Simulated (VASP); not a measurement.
# CaHN (I4mm) in VASP: notebook, part 2 of 2

VASP 6.6.1.

### Step 3. Electric field gradients, r2SCAN

File POSCAR:

```
CaHN
1.0
   -1.7640407162      1.7640407162      2.8390341091
    1.7640407162     -1.7640407162      2.8390341091
    1.7640407162      1.7640407162     -2.8390341091
Ca H N
1 1 1
Direct
    0.0517159100      0.0517159100      0.0000000000
    0.6399354400      0.6399354400      0.0000000000
    0.4583496500      0.4583496500      0.0000000000
```

File INCAR.step1:

```
ALGO = Normal
EDIFF = 1E-4
ENCUT = 520
GGA = PE
ISMEAR = -1
LASPH = True
LCHARG = False
LREAL = False
LWAVE = True
NBANDS = 15
NELM = 60
PREC = Accurate
SIGMA = 0.03
```

File INCAR.step2:

```
ALGO = Normal
EDIFF = 1E-8
ENCUT = 520
ISIF = 2
ISMEAR = -1
ISTART = 1
LASPH = True
LCHARG = False
LEFG = True
LMIXTAU = True
LREAL = False
LWAVE = False
METAGGA = R2SCAN
NBANDS = 15
NELM = 60
PREC = Accurate
SIGMA = 0.03
```

File KPOINTS:

```
k-points
0
Gamma
  9 9 9
```

Potentials or basis: VASP PAW PBE potentials, release 64 (Ca_sv, H, N).

Launch:

```bash
$ cat potpaw_PBE.64/Ca_sv/POTCAR potpaw_PBE.64/H/POTCAR potpaw_PBE.64/N/POTCAR > POTCAR
$ cp INCAR.step1 INCAR
$ mpirun -np 1 vasp_std > vasp.out
$ cp INCAR.step2 INCAR
$ mpirun -np 1 vasp_std > vasp.out
```

OUTCAR:

```text
EDIFF = 1E-8
   ENCUT = 520
   ISIF = 2
   ISMEAR = -1
   ISTART = 1
   LASPH = True
   LREAL = False
   METAGGA = R2SCAN
   NELM = 60
   PREC = Accurate

 ion  position               nearest neighbor table
   1  0.052  0.052  0.000-   3 2.31
   2  0.640  0.640  0.000-   3 1.03
   3  0.458  0.458  0.000-   2 1.03   1 2.31

  LATTYP: Found a body centered tetragonal cell.
 ALAT       =     3.5280814324
 C/A-ratio  =     1.6093926195

  Lattice vectors:

 A1 = (  -1.7640407162,   1.7640407162,   2.8390341091)
 A2 = (   1.7640407162,  -1.7640407162,   2.8390341091)
 A3 = (   1.7640407162,   1.7640407162,  -2.8390341091)

Analysis of symmetry for initial positions (statically):
=====================================================================
 Subroutine PRICEL returns:
 Original cell was already a primitive cell.

 Routine SETGRP: Setting up the symmetry group for a
 body centered tetragonal supercell.
[... 626 lines left out ...]
     1.764040716  1.764040716 -2.839034109     0.283440170  0.283440170  0.000000000

 POSITION                                       TOTAL-FORCE (eV/Angst)
 -----------------------------------------------------------------------------------
      0.00000      0.00000      0.29365        -0.000000     -0.000000      0.006903
      0.00000      0.00000      3.63360         0.000000      0.000000     -0.003239
      0.00000      0.00000      2.60254        -0.000000     -0.000000     -0.003664
 -----------------------------------------------------------------------------------
    total drift:                               -0.000000     -0.000000     -0.003721

  FREE ENERGIE OF THE ION-ELECTRON SYSTEM (eV)
  ---------------------------------------------------
  free  energy   TOTEN  =       -22.2990794169 eV

  energy  without entropy=      -22.2990794168  energy(sigma->0) =      -22.29907942

 Electric field gradients (V/A^2)
---------------------------------------------------------------------
 ion       V_xx      V_yy      V_zz      V_xy      V_xz      V_yz
---------------------------------------------------------------------
   1     -10.959   -10.959    21.918    -0.001    -0.000    -0.000
   2     -20.079   -20.079    40.158     0.001     0.001     0.001
   3     -37.092   -37.092    74.185    -0.000    -0.000    -0.000
---------------------------------------------------------------------

 Electric field gradients after diagonalization (V/A^2)
 (convention: |V_zz| > |V_xx| > |V_yy|)
----------------------------------------------------------------------
 ion       V_xx      V_yy      V_zz     asymmetry (V_yy - V_xx)/ V_zz
----------------------------------------------------------------------
   1     -10.960   -10.958    21.918       0.000
   2     -20.081   -20.078    40.158       0.000
   3     -37.093   -37.092    74.185       0.000
----------------------------------------------------------------------

           NMR quadrupolar parameters

 Cq : quadrupolar parameter    Cq=e*Q*V_zz/h
 eta: asymmetry parameters     (V_yy - V_xx)/ V_zz
 Q  : nuclear electric quadrupole moment in mb (millibarn)
----------------------------------------------------------------------
 ion       Cq(MHz)       eta       Q (mb)
----------------------------------------------------------------------
   1       0.053       0.000       1.000
   2       0.097       0.000       1.000
   3       0.179       0.000       1.000
----------------------------------------------------------------------
```

OUTCAR.step1:

```text
EDIFF = 1E-4
   ENCUT = 520
   GGA = PE
   ISMEAR = -1
   LASPH = True
   LREAL = False
[... 655 lines left out ...]
      0.00000      0.00000      0.29365        -0.000000     -0.000000      0.065374
      0.00000      0.00000      3.63360         0.000000      0.000000      0.178507
      0.00000      0.00000      2.60254        -0.000000     -0.000000     -0.243882
 -----------------------------------------------------------------------------------
    total drift:                               -0.000000     -0.000000      0.001986

  FREE ENERGIE OF THE ION-ELECTRON SYSTEM (eV)
  ---------------------------------------------------
  free  energy   TOTEN  =       -15.8645254128 eV

  energy  without entropy=      -15.8645254128  energy(sigma->0) =      -15.86452541
```

Wall time 2.2 min (1 thread of Intel Xeon Platinum 8488C (Sapphire Rapids), shared host); peak memory 0.19 GiB.

Results:

* Free energy: -22.2991 eV
* Pressure: -0.1 GPa
* Largest force: 0.007 eV/Å
* Band gap on the k mesh: 2.70 eV
* Largest electric field gradient by atom: Ca +21.9; H +40.2; N +74.2 V/Å²

Forces in eV/Å, atoms in the order of the input:
```
Ca   0.000  0.000  0.007
H    0.000  0.000 -0.003
N    0.000  0.000 -0.004
```

Levels at points of the mesh, in eV from the valence-band top:
| k point | band 6 | band 7 | band 8 | band 9 | band 10 | band 11 |
| --- | --- | --- | --- | --- | --- | --- |
| (0.00, 0.00, 0.00) | -3.82 | 0.00 | 0.00 | 2.70 | 4.90 | 5.99 |

Electric field gradients, principal values (V/Å²):
```
atom    least   middle  greatest (by size)
1 Ca  -10.958  -10.960              21.918
 2 H  -20.078  -20.081              40.158
 3 N  -37.092  -37.093              74.185
```

Caveat: without QUAD_EFG the Cq values of the log hold for a quadrupole moment of 1 mb, not for the nuclei; the PAW data sets were made with another functional, which shifts forces and pressure a little; an odd mesh through Γ misses points on the zone boundary, where band edges can lie.

### Step 4. Electric field gradients, r2SCAN

POSCAR is that of step 3.

File INCAR.step1:

```
PREC = Accurate ; ENCUT = 520
ISMEAR = -1 ; SIGMA = 0.03
LREAL = False ; LASPH = True
NELM = 100 ; NBANDS = 15
GGA = PE ; ALGO = Normal
EDIFF = 1E-4 ; LWAVE = True
LCHARG = False
```

File INCAR.step2:

```
PREC = Accurate ; ENCUT = 520
EDIFF = 1E-8 ; ISMEAR = -1
SIGMA = 0.03 ; LREAL = False
LASPH = True ; NELM = 100
ALGO = Normal ; ISIF = 2
LWAVE = False ; LCHARG = False
METAGGA = R2SCAN ; LMIXTAU = True
LEFG = True ; NBANDS = 15
ISTART = 1
```

File KPOINTS:

```
regular mesh
0
Gamma
  14 14 14
```

Potentials or basis: VASP PAW PBE potentials, release 64 (Ca_sv, H, N).

Launch:

```bash
$ cat potpaw_PBE.64/Ca_sv/POTCAR potpaw_PBE.64/H/POTCAR potpaw_PBE.64/N/POTCAR > POTCAR
$ cp INCAR.step1 INCAR
$ mpirun -np 1 vasp_std > vasp.out
$ cp INCAR.step2 INCAR
$ mpirun -np 1 vasp_std > vasp.out
```

OUTCAR:

```text
PREC = Accurate
   ENCUT = 520
   EDIFF = 1E-8
   ISMEAR = -1
   LREAL = False
   LASPH = True
   NELM = 100
   ISIF = 2
   METAGGA = R2SCAN
   ISTART = 1

 ion  position               nearest neighbor table
   1  0.052  0.052  0.000-   3 2.31
   2  0.640  0.640  0.000-   3 1.03
   3  0.458  0.458  0.000-   2 1.03   1 2.31

  LATTYP: Found a body centered tetragonal cell.
 ALAT       =     3.5280814324
 C/A-ratio  =     1.6093926195

  Lattice vectors:

 A1 = (  -1.7640407162,   1.7640407162,   2.8390341091)
 A2 = (   1.7640407162,  -1.7640407162,   2.8390341091)
[... 648 lines left out ...]

  energy  without entropy=      -22.2990851177  energy(sigma->0) =      -22.29908512

 Electric field gradients (V/A^2)
---------------------------------------------------------------------
 ion       V_xx      V_yy      V_zz      V_xy      V_xz      V_yz
---------------------------------------------------------------------
   1     -10.959   -10.959    21.918    -0.001    -0.000    -0.000
   2     -20.079   -20.079    40.157     0.001     0.001     0.001
   3     -37.091   -37.091    74.181    -0.000    -0.000    -0.000
---------------------------------------------------------------------

 Electric field gradients after diagonalization (V/A^2)
 (convention: |V_zz| > |V_xx| > |V_yy|)
----------------------------------------------------------------------
 ion       V_xx      V_yy      V_zz     asymmetry (V_yy - V_xx)/ V_zz
----------------------------------------------------------------------
   1     -10.959   -10.958    21.918       0.000
   2     -20.080   -20.077    40.157       0.000
   3     -37.091   -37.090    74.181       0.000
----------------------------------------------------------------------

           NMR quadrupolar parameters

 Cq : quadrupolar parameter    Cq=e*Q*V_zz/h
 eta: asymmetry parameters     (V_yy - V_xx)/ V_zz
 Q  : nuclear electric quadrupole moment in mb (millibarn)
----------------------------------------------------------------------
 ion       Cq(MHz)       eta       Q (mb)
----------------------------------------------------------------------
   1       0.053       0.000       1.000
   2       0.097       0.000       1.000
   3       0.179       0.000       1.000
----------------------------------------------------------------------
```

Run time: 6.2 min. Hardware: 1 thread of Intel Xeon Platinum 8488C (Sapphire Rapids), shared host; peak memory 0.27 GiB.

What came out:

| Property | Result |
| --- | --- |
| Free energy | -22.2991 eV |
| Pressure | -0.1 GPa |
| Largest force | 0.007 eV/Å |
| Band gap on the k mesh | 2.70 eV |
| Largest electric field gradient by atom | Ca +21.9; H +40.2; N +74.2 V/Å² |

Forces in eV/Å, atoms in the order of the input:
```
Ca   0.000  0.000  0.007
H    0.000  0.000 -0.003
N    0.000  0.000 -0.004
```

Electric field gradients, principal values (V/Å²):
| atom | least | middle | greatest (by size) |
| --- | --- | --- | --- |
| 1 Ca | -10.958 | -10.959 | 21.918 |
| 2 H | -20.077 | -20.080 | 40.157 |
| 3 N | -37.090 | -37.091 | 74.181 |

Caveat: without QUAD_EFG the Cq values of the log hold for a quadrupole moment of 1 mb, not for the nuclei; the PAW data sets were made with another functional, which shifts forces and pressure a little.
